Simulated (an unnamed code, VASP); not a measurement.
# P3Ir: VASP beside the unnamed code

Wanted: the spread between two codes on one cell, functional and k mesh. The cell is taken from a series of runs on this material, whose earlier steps may have relaxed or scaled it; both programs get it as it stands.

Main program and level: unnamed code; plane waves, with VASP 6.6.1 beside it; single point at PBEsol, single point at r2SCAN and single point at r2SCAN with rVV10.

**1. The starting structure**

It takes space group Im-3 (No. 204, cubic). The conventional cell has a = 8.044 Å, b = 8.044 Å, c = 8.044 Å, α = 90.00°, β = 90.00°, γ = 90.00°. P has 2 P at 2.23 to 2.34 Å and 2 Ir at 2.36 Å nearest. Nearest to Ir lie 6 P at 2.36 Å. Farther neighbours are not listed.

**2. VASP: single point, PBEsol**

A single point gives forces, pressure and levels at one fixed geometry, so differences don't come from the geometry; what else differs is listed under the comparison.

Lines of VASP's logs that name or quote its potential files are left out.

Input file INCAR:

```
SYSTEM = P3Ir
PREC = Accurate
ENCUT = 400
EDIFF = 1E-06
NELM = 100
ISMEAR = 0
SIGMA = 0.1
LREAL = .FALSE.
ALGO = Normal
GGA = PS
NBANDS = 64
LASPH = .TRUE.
LORBIT = 11
LWAVE = .FALSE.
LCHARG = .FALSE.
KPAR = 4
ISIF = 2
```

Input file POSCAR:

```
P3Ir
1.0
   -4.0218373242      4.0218373242      4.0218373242
    4.0218373242     -4.0218373242      4.0218373242
    4.0218373242      4.0218373242     -4.0218373242
P Ir
12 4
Direct
    0.1388360000      0.7842902100      0.6454542100
    0.1388360000      0.4933817900      0.3545457900
    0.8611640000      0.5066182100      0.6454542100
    0.3545457900      0.1388360000      0.4933817900
    0.8611640000      0.2157097900      0.3545457900
    0.6454542100      0.1388360000      0.7842902100
    0.5066182100      0.6454542100      0.8611640000
    0.6454542100      0.8611640000      0.5066182100
    0.4933817900      0.3545457900      0.1388360000
    0.3545457900      0.8611640000      0.2157097900
    0.2157097900      0.3545457900      0.8611640000
    0.7842902100      0.6454542100      0.1388360000
    0.5000000000      0.0000000000      0.0000000000
    0.5000000000      0.5000000000      0.5000000000
    0.0000000000      0.5000000000      0.0000000000
    0.0000000000      0.0000000000      0.5000000000
```

Input file KPOINTS:

```
Automatic mesh
0
Gamma
4 4 4
0 0 0
```

PAW data sets: P and Ir (PBE family, release 64).

Command:

```sh
> mpirun -np 4 vasp_std
```

Numbers of over 12 decimals in the logs are rounded to 6 here.

Output:

```text
[banner, memory and clock lines left out]
running    4 mpi-ranks, on    1 nodes
 distrk:  each k-point on    1 cores,    4 groups
 distr:  one band on    1 cores,    1 groups

 POSCAR found type information on POSCAR P Ir
 POSCAR found :  2 types and      16 ions
|                                                                             |
|               ----> ADVICE to this user running VASP <----                  |
|                                                                             |
|     You enforced a specific xc type in the INCAR file but a different       |
|     [... a line on the potential file left out ...]
|     I HOPE YOU KNOW WHAT YOU ARE DOING!                                     |
|                                                                             |

 LDA part: xc-table for (Slater+PW92), standard interpolation
 POSCAR, INCAR and KPOINTS ok, starting setup
 FFT: planning ... GRIDC
 FFT: planning ... GRID_SOFT
 FFT: planning ... GRID
 WAVECAR not read
 entering main loop
       N       E                     dE             d eps       ncg     rms          rms(c)
DAV:   1     0.551871151722E+03    0.55187E+03   -0.34469E+04  1024   0.110E+03
DAV:   2    -0.612414604573E+02   -0.61311E+03   -0.56583E+03  1056   0.298E+02
DAV:   3    -0.121378838295E+03   -0.60137E+02   -0.57969E+02  1368   0.883E+01
DAV:   4    -0.123572180833E+03   -0.21933E+01   -0.21724E+01  1280   0.191E+01
DAV:   5    -0.123675714047E+03   -0.10353E+00   -0.10333E+00  1408   0.374E+00    0.368E+01
DAV:   6    -0.120958827527E+03    0.27169E+01   -0.16792E+01  1536   0.263E+01    0.113E+01
DAV:   7    -0.120144339305E+03    0.81449E+00   -0.49105E+00  1472   0.153E+01    0.101E+01
DAV:   8    -0.119855384632E+03    0.28895E+00   -0.63989E-01  1344   0.489E+00    0.854E-01
DAV:   9    -0.119848345017E+03    0.70396E-02   -0.11653E-01  1568   0.179E+00    0.374E-01
DAV:  10    -0.119848405233E+03   -0.60217E-04   -0.15054E-02  1392   0.707E-01    0.202E-01
DAV:  11    -0.119849475626E+03   -0.10704E-02   -0.15360E-03  1248   0.213E-01    0.418E-02
DAV:  12    -0.119849665199E+03   -0.18957E-03   -0.43232E-04  1232   0.124E-01    0.328E-02
DAV:  13    -0.119849742012E+03   -0.76813E-04   -0.13273E-04  1232   0.353E-02    0.184E-02
DAV:  14    -0.119849750070E+03   -0.80581E-05   -0.61592E-05  1376   0.437E-02    0.956E-03
DAV:  15    -0.119849749953E+03    0.11745E-06   -0.11448E-05  1304   0.219E-02    0.348E-03
DAV:  16    -0.119849749923E+03    0.29827E-07   -0.61675E-07   800   0.456E-03
   1 F= -.11984975E+03 E0= -.11984790E+03  d E =-.369242E-02
```

From OUTCAR (step 2):

```text
ion  position               nearest neighbor table
   1  0.139  0.784  0.645-   3 2.23   2 2.34  16 2.36  13 2.36
   2  0.139  0.493  0.355-   5 2.23   1 2.34  14 2.36  15 2.36
   3  0.861  0.507  0.645-   1 2.23   5 2.34  14 2.36  15 2.36
   4  0.355  0.139  0.493-  10 2.23   6 2.34  14 2.36  16 2.36
   5  0.861  0.216  0.355-   2 2.23   3 2.34  16 2.36  13 2.36
   6  0.645  0.139  0.784-   8 2.23   4 2.34  13 2.36  15 2.36
   7  0.507  0.645  0.861-  12 2.23  11 2.34  13 2.36  14 2.36
   8  0.645  0.861  0.507-   6 2.23  10 2.34  14 2.36  16 2.36
   9  0.493  0.355  0.139-  11 2.23  12 2.34  13 2.36  14 2.36
  10  0.355  0.861  0.216-   4 2.23   8 2.34  13 2.36  15 2.36
  11  0.216  0.355  0.861-   9 2.23   7 2.34  15 2.36  16 2.36
  12  0.784  0.645  0.139-   7 2.23   9 2.34  15 2.36  16 2.36
  13  0.500  0.000  0.000-   6 2.36  10 2.36   9 2.36   7 2.36   1 2.36   5 2.36
  14  0.500  0.500  0.500-   2 2.36   3 2.36   4 2.36   7 2.36   8 2.36   9 2.36
  15  0.000  0.500  0.000-  11 2.36  12 2.36   2 2.36   3 2.36   6 2.36  10 2.36
  16  0.000  0.000  0.500-   1 2.36   5 2.36   4 2.36   8 2.36  11 2.36  12 2.36

  LATTYP: Found a body centered cubic cell.
 ALAT       =     8.0436746484

 Subroutine GETGRP returns: Found 24 space group operations
 (whereof 24 operations were pure point group operations)

The static configuration has the point symmetry T_h .

 Found      8 irreducible k-points:

   k-points           NKPTS =      8   k-points in BZ     NKDIM =      8   number of bands    NBANDS=     64

   dimension x,y,z NGX =    48 NGY =   48 NGZ =   48
   dimension x,y,z NGXF=    96 NGYF=   96 NGZF=   96

   ENCUT  =  400.0 eV  29.40 Ry    5.42 a.u.  11.36 11.36 11.36*2*pi/ulx,y,z

   NELECT =      96.0000    total number of electrons

 k-points in reciprocal lattice and weights: Automatic mesh
   0.00000000  0.00000000  0.00000000       0.016
   0.25000000  0.00000000  0.00000000       0.188
   0.50000000  0.00000000  0.00000000       0.094
   0.25000000  0.25000000  0.00000000       0.375
   0.25000000  0.25000000  0.25000000       0.031
  -0.25000000  0.25000000  0.25000000       0.094
   0.50000000  0.50000000  0.25000000       0.188
   0.50000000  0.50000000  0.50000000       0.016

 average (electrostatic) potential at core
       1 -81.1501       2 -81.1501       3 -81.1501       4 -81.1501       5 -81.1501
       6 -81.1501       7 -81.1501       8 -81.1501       9 -81.1501      10 -81.1501
      11 -81.1501      12 -81.1501      13 -50.5852      14 -50.5852      15 -50.5852
      16 -50.5852

 E-fermi :   8.7753

 k-point     1 :       0.0000    0.0000    0.0000
  band No.  band energies     occupation
    ...
     44       6.2107      2.00000
     45       6.8184      2.00000
     46       7.1420      2.00000
     47       7.1420      2.00000
     48       8.7996      0.73057
     49       9.1517      0.00000
     50       9.1517      0.00000
     51       9.2602      0.00000
     52       9.2602      0.00000
     53       9.2602      0.00000
    ...

 k-point     2 :       0.2500    0.0000    0.0000
  band No.  band energies     occupation
    ...
     44       6.3071      2.00000
     45       6.4133      2.00000
     46       6.5349      2.00000
     47       6.6055      2.00000
     48       7.7540      2.00000
     49       8.8897      0.10574
     50       9.2840      0.00000
     51       9.4056      0.00000
     52       9.5652      0.00000
     53       9.8887      0.00000
    ...

 k-point     3 :       0.5000    0.0000    0.0000
  band No.  band energies     occupation
    ...
     44       6.1356      2.00000
     45       6.3647      2.00000
     46       6.4421      2.00000
     47       7.0241      2.00000
     48       7.0978      2.00000
     49       9.0685      0.00003
     50       9.2634      0.00000
     51       9.5966      0.00000
     52       9.9783      0.00000
     53      10.0161      0.00000
    ...

  Total       -3.3353892     -3.3353892     -3.3353892     -0.0000000      0.0000000      0.0000000
  in kB      -20.5363664    -20.5363664    -20.5363664     -0.0000000      0.0000000      0.0000000
  external PRESSURE =     -20.5363664 kB  Pullay stress =       0.0000000 kB

  energy-cutoff  :      400.00
  volume of cell :      260.22
      direct lattice vectors                 reciprocal lattice vectors
    -4.021837324  4.021837324  4.021837324     0.000000000  0.124321289  0.124321289
     4.021837324 -4.021837324  4.021837324     0.124321289  0.000000000  0.124321289
     4.021837324  4.021837324 -4.021837324     0.124321289  0.124321289  0.000000000

 POSITION                                       TOTAL-FORCE (eV/Angst)
 -----------------------------------------------------------------------------------
      5.19182     -0.00000      1.11675         0.042639      0.000000      0.242741
      2.85185      0.00000      1.11675        -0.042639      0.000000      0.242741
      1.16999      4.02184      2.90509         0.042639      0.000000     -0.242741
      1.11675      2.85185      0.00000         0.242741     -0.042639      0.000000
     -1.16999      4.02184      2.90509        -0.042639      0.000000     -0.242741
      1.11675      5.19182     -0.00000         0.242741      0.042639      0.000000
      4.02184      2.90509      1.16999        -0.000000     -0.242741      0.042639
      2.90509      1.16999      4.02184        -0.242741      0.042639      0.000000
      0.00000      1.11675      2.85185        -0.000000      0.242741     -0.042639
      2.90509     -1.16999      4.02184        -0.242741     -0.042639      0.000000
      4.02184      2.90509     -1.16999        -0.000000     -0.242741     -0.042639
     -0.00000      1.11675      5.19182        -0.000000      0.242741      0.042639
     -2.01092      2.01092      2.01092        -0.000000      0.000000      0.000000
      2.01092      2.01092      2.01092        -0.000000      0.000000      0.000000
      2.01092     -2.01092      2.01092        -0.000000      0.000000      0.000000
      2.01092      2.01092     -2.01092        -0.000000      0.000000      0.000000
 -----------------------------------------------------------------------------------
    total drift:                                0.000000      0.000000     -0.000000

  FREE ENERGIE OF THE ION-ELECTRON SYSTEM (eV)
  ---------------------------------------------------
  free  energy   TOTEN  =      -119.8497499230 eV

  energy  without entropy=     -119.8460575025  energy(sigma->0) =     -119.84790371

 total charge
# of ion       s       p       d       tot
------------------------------------------
    1        1.031   1.411   0.000   2.442
    2        1.031   1.411   0.000   2.442
    3        1.031   1.411   0.000   2.442
    4        1.031   1.411   0.000   2.442
    5        1.031   1.411   0.000   2.442
    6        1.031   1.411   0.000   2.442
    7        1.031   1.411   0.000   2.442
    8        1.031   1.411   0.000   2.442
    9        1.031   1.411   0.000   2.442
   10        1.031   1.411   0.000   2.442
   11        1.031   1.411   0.000   2.442
   12        1.031   1.411   0.000   2.442
   13        0.710   0.896   7.169   8.775
   14        0.710   0.896   7.169   8.775
   15        0.710   0.896   7.169   8.775
   16        0.710   0.896   7.169   8.775
--------------------------------------------------
tot         15.211  20.519  28.676  64.406

[... 3 further parts left out ...]
```

The gap is read on the k-mesh alone, so it is an upper bound where the band edges lie off the mesh. The gap is under twice the smearing width, so the edge states are partly filled and the run can't tell a small gap from a semimetal. The PAW data sets were made with PBE, which is usual practice but a small mismatch for other functionals.

**3. The unnamed code: single point, PBEsol**

The unnamed code runs on its default PAW (the set named soft_2) files.

The same cell, functional, mesh and smearing now go to the unnamed code, which takes its cutoff from its data sets.

Input file input.yaml:

```yaml
crystal:
  lattice:
    - [-4.0218373242, 4.0218373242, 4.0218373242]
    - [4.0218373242, -4.0218373242, 4.0218373242]
    - [4.0218373242, 4.0218373242, -4.0218373242]
  atoms:
    - { symbol: P, position: [0.138836, 0.78429021, 0.64545421] }
    - { symbol: P, position: [0.138836, 0.49338179, 0.35454579] }
    - { symbol: P, position: [0.861164, 0.50661821, 0.64545421] }
    - { symbol: P, position: [0.35454579, 0.138836, 0.49338179] }
    - { symbol: P, position: [0.861164, 0.21570979, 0.35454579] }
    - { symbol: P, position: [0.64545421, 0.138836, 0.78429021] }
    - { symbol: P, position: [0.50661821, 0.64545421, 0.861164] }
    - { symbol: P, position: [0.64545421, 0.861164, 0.50661821] }
    - { symbol: P, position: [0.49338179, 0.35454579, 0.138836] }
    - { symbol: P, position: [0.35454579, 0.861164, 0.21570979] }
    - { symbol: P, position: [0.21570979, 0.35454579, 0.861164] }
    - { symbol: P, position: [0.78429021, 0.64545421, 0.138836] }
    - { symbol: Ir, position: [0.5, 0.0, 0.0] }
    - { symbol: Ir, position: [0.5, 0.5, 0.5] }
    - { symbol: Ir, position: [0.0, 0.5, 0.0] }
    - { symbol: Ir, position: [0.0, 0.0, 0.5] }
kpoints:
  mp_grid: { grid: [4, 4, 4] }
hamiltonian:
  xc: pbesol
scf:
  occupations: { method: gaussian, width: 0.1 }
output:
  forces: true
  stress: true
  eigenvalues: true
```

Command:

```sh
> dft run input.yaml --threads 4 --pin off --max-ram 16384MiB --backend cpu --events-out ev --progress --plain --runs-dir out
```

Output:

```text
Engine: dft, x86_64-unknown-linux-gnu
Pseudopotentials: kind: paw
Pseudopotential: P, paw, valence charge 5, recommended cutoff 420 eV (normal), P.paw
Pseudopotential: Ir, paw, valence charge 17, recommended cutoff 420 eV (normal), Ir.paw
Functional definition: PBEsol
  exchange = pbesol_x
  correlation = pbesol_c
Crystal: 16 atoms, lattice volume = 260.216 Å³
Basis set: ecut = 420 eV, 5089 PW (Γ), exchange–correlation on 96×96×96 points (8 copies of the dense FFT grid, shifted against one another)
Bands: 80, of which v1, the nominal top of the filled ones, is band 64 counted from 1 (63 counted from 0)
Symmetry: 24 space group operations
Space group: Im-3 (ITA 204), of the structure as read, at distance tolerance 6.4e-5 Å
k-points: 8 of 64
Non-local potential: P, projectors of the file, l = 0: 2, l = 1: 2, l = 2: 2
Non-local potential: Ir, projectors of the file, l = 0: 3, l = 1: 2, l = 2: 2, l = 3: 1
PAW form: soft (Blöchl's): semilocal exchange-correlation on the pseudo side does not see the compensation charge
PAW frozen core: P, regenerated for the run's functional, and the local potential with it (the file was generated under x = pbe(κ = 0.804, μ = 0.219515), c = pbe(β = 0.066725))
PAW frozen core: Ir, regenerated for the run's functional, and the local potential with it (the file was generated under x = pbe(κ = 0.804, μ = 0.219515), c = pbe(β = 0.066725))
PAW one-centre angular grid: P, 110 points (default); XC on 64 Gauss nodes
PAW one-centre angular grid: Ir, 590 points (default); XC on 64 Gauss nodes
Initial density: superposition of atomic densities (neutral atoms: chi_scale 0, normalization atom), corrected by the library's trained network
Initial wavefunctions: pseudopotential atomic-orbital guess
Functional: x = pbesol(κ = 0.804, μ = 0.123457), c = pbesol(β = 0.046)
SCF iter   1: F=—  HF=-56088.141215 eV  |F-HF|=—  |Δ(HF+E_count)|=         —  Δρ=3.44e-3  dr2=2.65e-2  ethr=1.77e-3  ⟨swp⟩=10.0  Hψ=3150  notcnv=0
preconditioner: auto → Resta (q_TF=auto, 2.424 Å⁻¹)  ε∞=7.9  [insulator: Δε(μ)=1.037 eV  Ē_g=8.615 eV  σ=0.100 eV  W_gap=0.58  n_scr=54 (ndim 8)  ℏωp=22.6 eV  f_vac=0.032  D(μ)=0.71/eV (n_scr^D=0)  ε∞_Penn≈7.9]
SCF iter   2: F=—  HF=-56088.137165 eV  |F-HF|=—  |Δ(HF+E_count)|=   4.05e-3  Δρ=2.12e-3  dr2=1.02e-2  ethr=2.07e-5  ⟨swp⟩=2.0  Hψ=1093  notcnv=0
SCF iter   3: F=—  HF=-56088.135914 eV  |F-HF|=—  |Δ(HF+E_count)|=   1.25e-3  Δρ=7.37e-4  dr2=2.20e-3  ethr=8.01e-6  ⟨swp⟩=2.0  Hψ=964  notcnv=0
automatic band count: iteration 3 solves 78 bands in place of 80: the levels show a gap, and the empty bands left out lie too high to hold charge; the band table lists the bands solved (type scf.n_extra_bands for more)
SCF iter   4: F=—  HF=-56088.135636 eV  |F-HF|=—  |Δ(HF+E_count)|=   2.79e-4  Δρ=2.59e-4  dr2=1.96e-4  ethr=1.72e-6  ⟨swp⟩=2.0  Hψ=845  notcnv=0
SCF iter   5: F=—  HF=-56088.135715 eV  |F-HF|=—  |Δ(HF+E_count)|=   7.95e-5  Δρ=1.39e-4  dr2=6.22e-5  ethr=1.53e-7  ⟨swp⟩=2.0  Hψ=873  notcnv=0
SCF iter   6: F=—  HF=-56088.135559 eV  |F-HF|=—  |Δ(HF+E_count)|=   1.56e-4  Δρ=3.46e-5  dr2=7.19e-6  ethr=4.86e-8  ⟨swp⟩=2.0  Hψ=930  notcnv=0
SCF iter   7: F=—  HF=-56088.135585 eV  |F-HF|=—  |Δ(HF+E_count)|=   2.61e-5  Δρ=1.40e-5  dr2=1.36e-6  ethr=5.62e-9  ⟨swp⟩=3.0  Hψ=1002  notcnv=0
SCF iter   8: F=-56088.135588 eV  HF=-56088.135588 eV  |F-HF|=1.09e-8  |Δ(HF+E_count)|=   2.69e-6  Δρ=1.84e-6  dr2=2.04e-8  ethr=7.81e-11  ⟨swp⟩=9.1  Hψ=3268  notcnv=0
SCF 1 converged in 8 iterations: F = -56088.135588 eV  dr2 = 2.04e-8
  greatest PAW one-centre occupation: 1.000 electrons in one spin orbital (limit 2), on the Ir atom at site 14 (counted from 0), in its partial waves of l = 0
SCF converged after 8 iterations
Free energy (F): -56088.135588 eV
Harris-Foulkes:  -56088.135588 eV  (|F-HF|=1.09e-8)
Internal energy: -56088.132027 eV  (E = F + TS)
E sigma→0 (E₀):  -56088.133807 eV
Entropy (-TS):   -0.003561 eV (-0.223 meV/atom)
Fermi energy:    13.030492 eV
--- Per-component energies (eV) ---
  E_band       = -914.114926
  E_kinetic    = 3355.284027
  E_local      = -9478.773927  (includes V_loc(G=0)·N_el)
  E_nonlocal   = 700.824150
  E_hartree    = 3740.745123
  E_xc         = -1810.535656
  E_vxc        = -1943.831523  (∫ρ·V_xc dr)
  E_paw        = -43003.341397  (= ΣΔE_a)
  E_vpaw       = -1029.116551  (= ΣTr[D̂ρ^β])
  E_aug_tail   = 0.000283  (compensation charges beyond the density's cutoff)
  E_ewald      = -9593.948922
  E_core_change = 1.614292  (= ΣΔE_core)
  E_smearing   = -0.003561  (= −TS)
  E_closure    = -0.000000  (closes the sum)
  Σ components = -56088.135588   (vs F -56088.135588, Δ=0.00e0)
--- Forces (eV/Å), atoms counted from 1 ---
  atom   1  P      0.06216118     0.00000000     0.27419379
  atom   2  P     -0.06216118    -0.00000000     0.27419379
  atom   3  P      0.06216118    -0.00000000    -0.27419379
  atom   4  P      0.27419379    -0.06216118    -0.00000000
  atom   5  P     -0.06216118    -0.00000000    -0.27419379
  atom   6  P      0.27419379     0.06216118    -0.00000000
  atom   7  P      0.00000000    -0.27419379     0.06216118
  atom   8  P     -0.27419379     0.06216118    -0.00000000
  atom   9  P     -0.00000000     0.27419379    -0.06216118
  atom  10  P     -0.27419379    -0.06216118     0.00000000
  atom  11  P      0.00000000    -0.27419379    -0.06216118
  atom  12  P     -0.00000000     0.27419379     0.06216118
  atom  13  Ir     0.00000000    -0.00000000     0.00000000
  atom  14  Ir     0.00000000    -0.00000000    -0.00000000
  atom  15  Ir     0.00000000    -0.00000000     0.00000000
  atom  16  Ir     0.00000000    -0.00000000    -0.00000000
  max |Σ_I F_I| component: 1.11e-16 eV/Å
--- Stress (GPa, compression-positive) ---
       -2.399477      -0.000000      -0.000000
       -0.000000      -2.399477       0.000000
        0.000000       0.000000      -2.399477
  P = ⅓ Tr σ = -2.3995 GPa (-23.995 kbar)
--- Band table (eV; the first three rows and the last of 8) ---
  k-point 0: bands = [... 60 lower, 11.0691, 11.4054, 11.4054, 13.0467, 13.4162, 13.4162, 13.5001, 13.5001, ... 10 higher]
  k-point 1: bands = [... 60 lower, 10.6744, 10.7858, 10.8674, 12.0068, 13.1474, 13.5400, 13.6529, 13.8081, ... 10 higher]
  k-point 2: bands = [... 60 lower, 10.6218, 10.6997, 11.2827, 11.3557, 13.3231, 13.5074, 13.8523, 14.2391, ... 10 higher]
  k-point 7: bands = [... 60 lower, 9.8753, 10.5116, 10.5116, 10.5116, 13.3655, 13.3655, 13.3655, 14.7884, ... 10 higher]
```

Run time: 3.6 s. Hardware: 4 threads of Intel Xeon 6975P-C (Granite Rapids), shared host; peak memory 0.84 GiB.

The column dr2 measures how far the density is from self-consistency, as an energy; F and HF (Harris–Foulkes) agree once it is small.

The run ends at a pressure of -2.40 GPa, with forces up to 0.28 eV/Å.

(Part 1 of 2 ends here.)

[Lines on the potential files, build, host, timing and source positions are cut from VASP's logs without a mark.]

[Logs are printed without paths, hosts, clocks, repeated set-up lines and the standing remarks that a program may print on its own settings, such as how far it seeks lower states.]

[Hosts, paths, dates, database ids (printed as entryN), source tags and the programs' standing remarks are cut or masked in the printed files.]
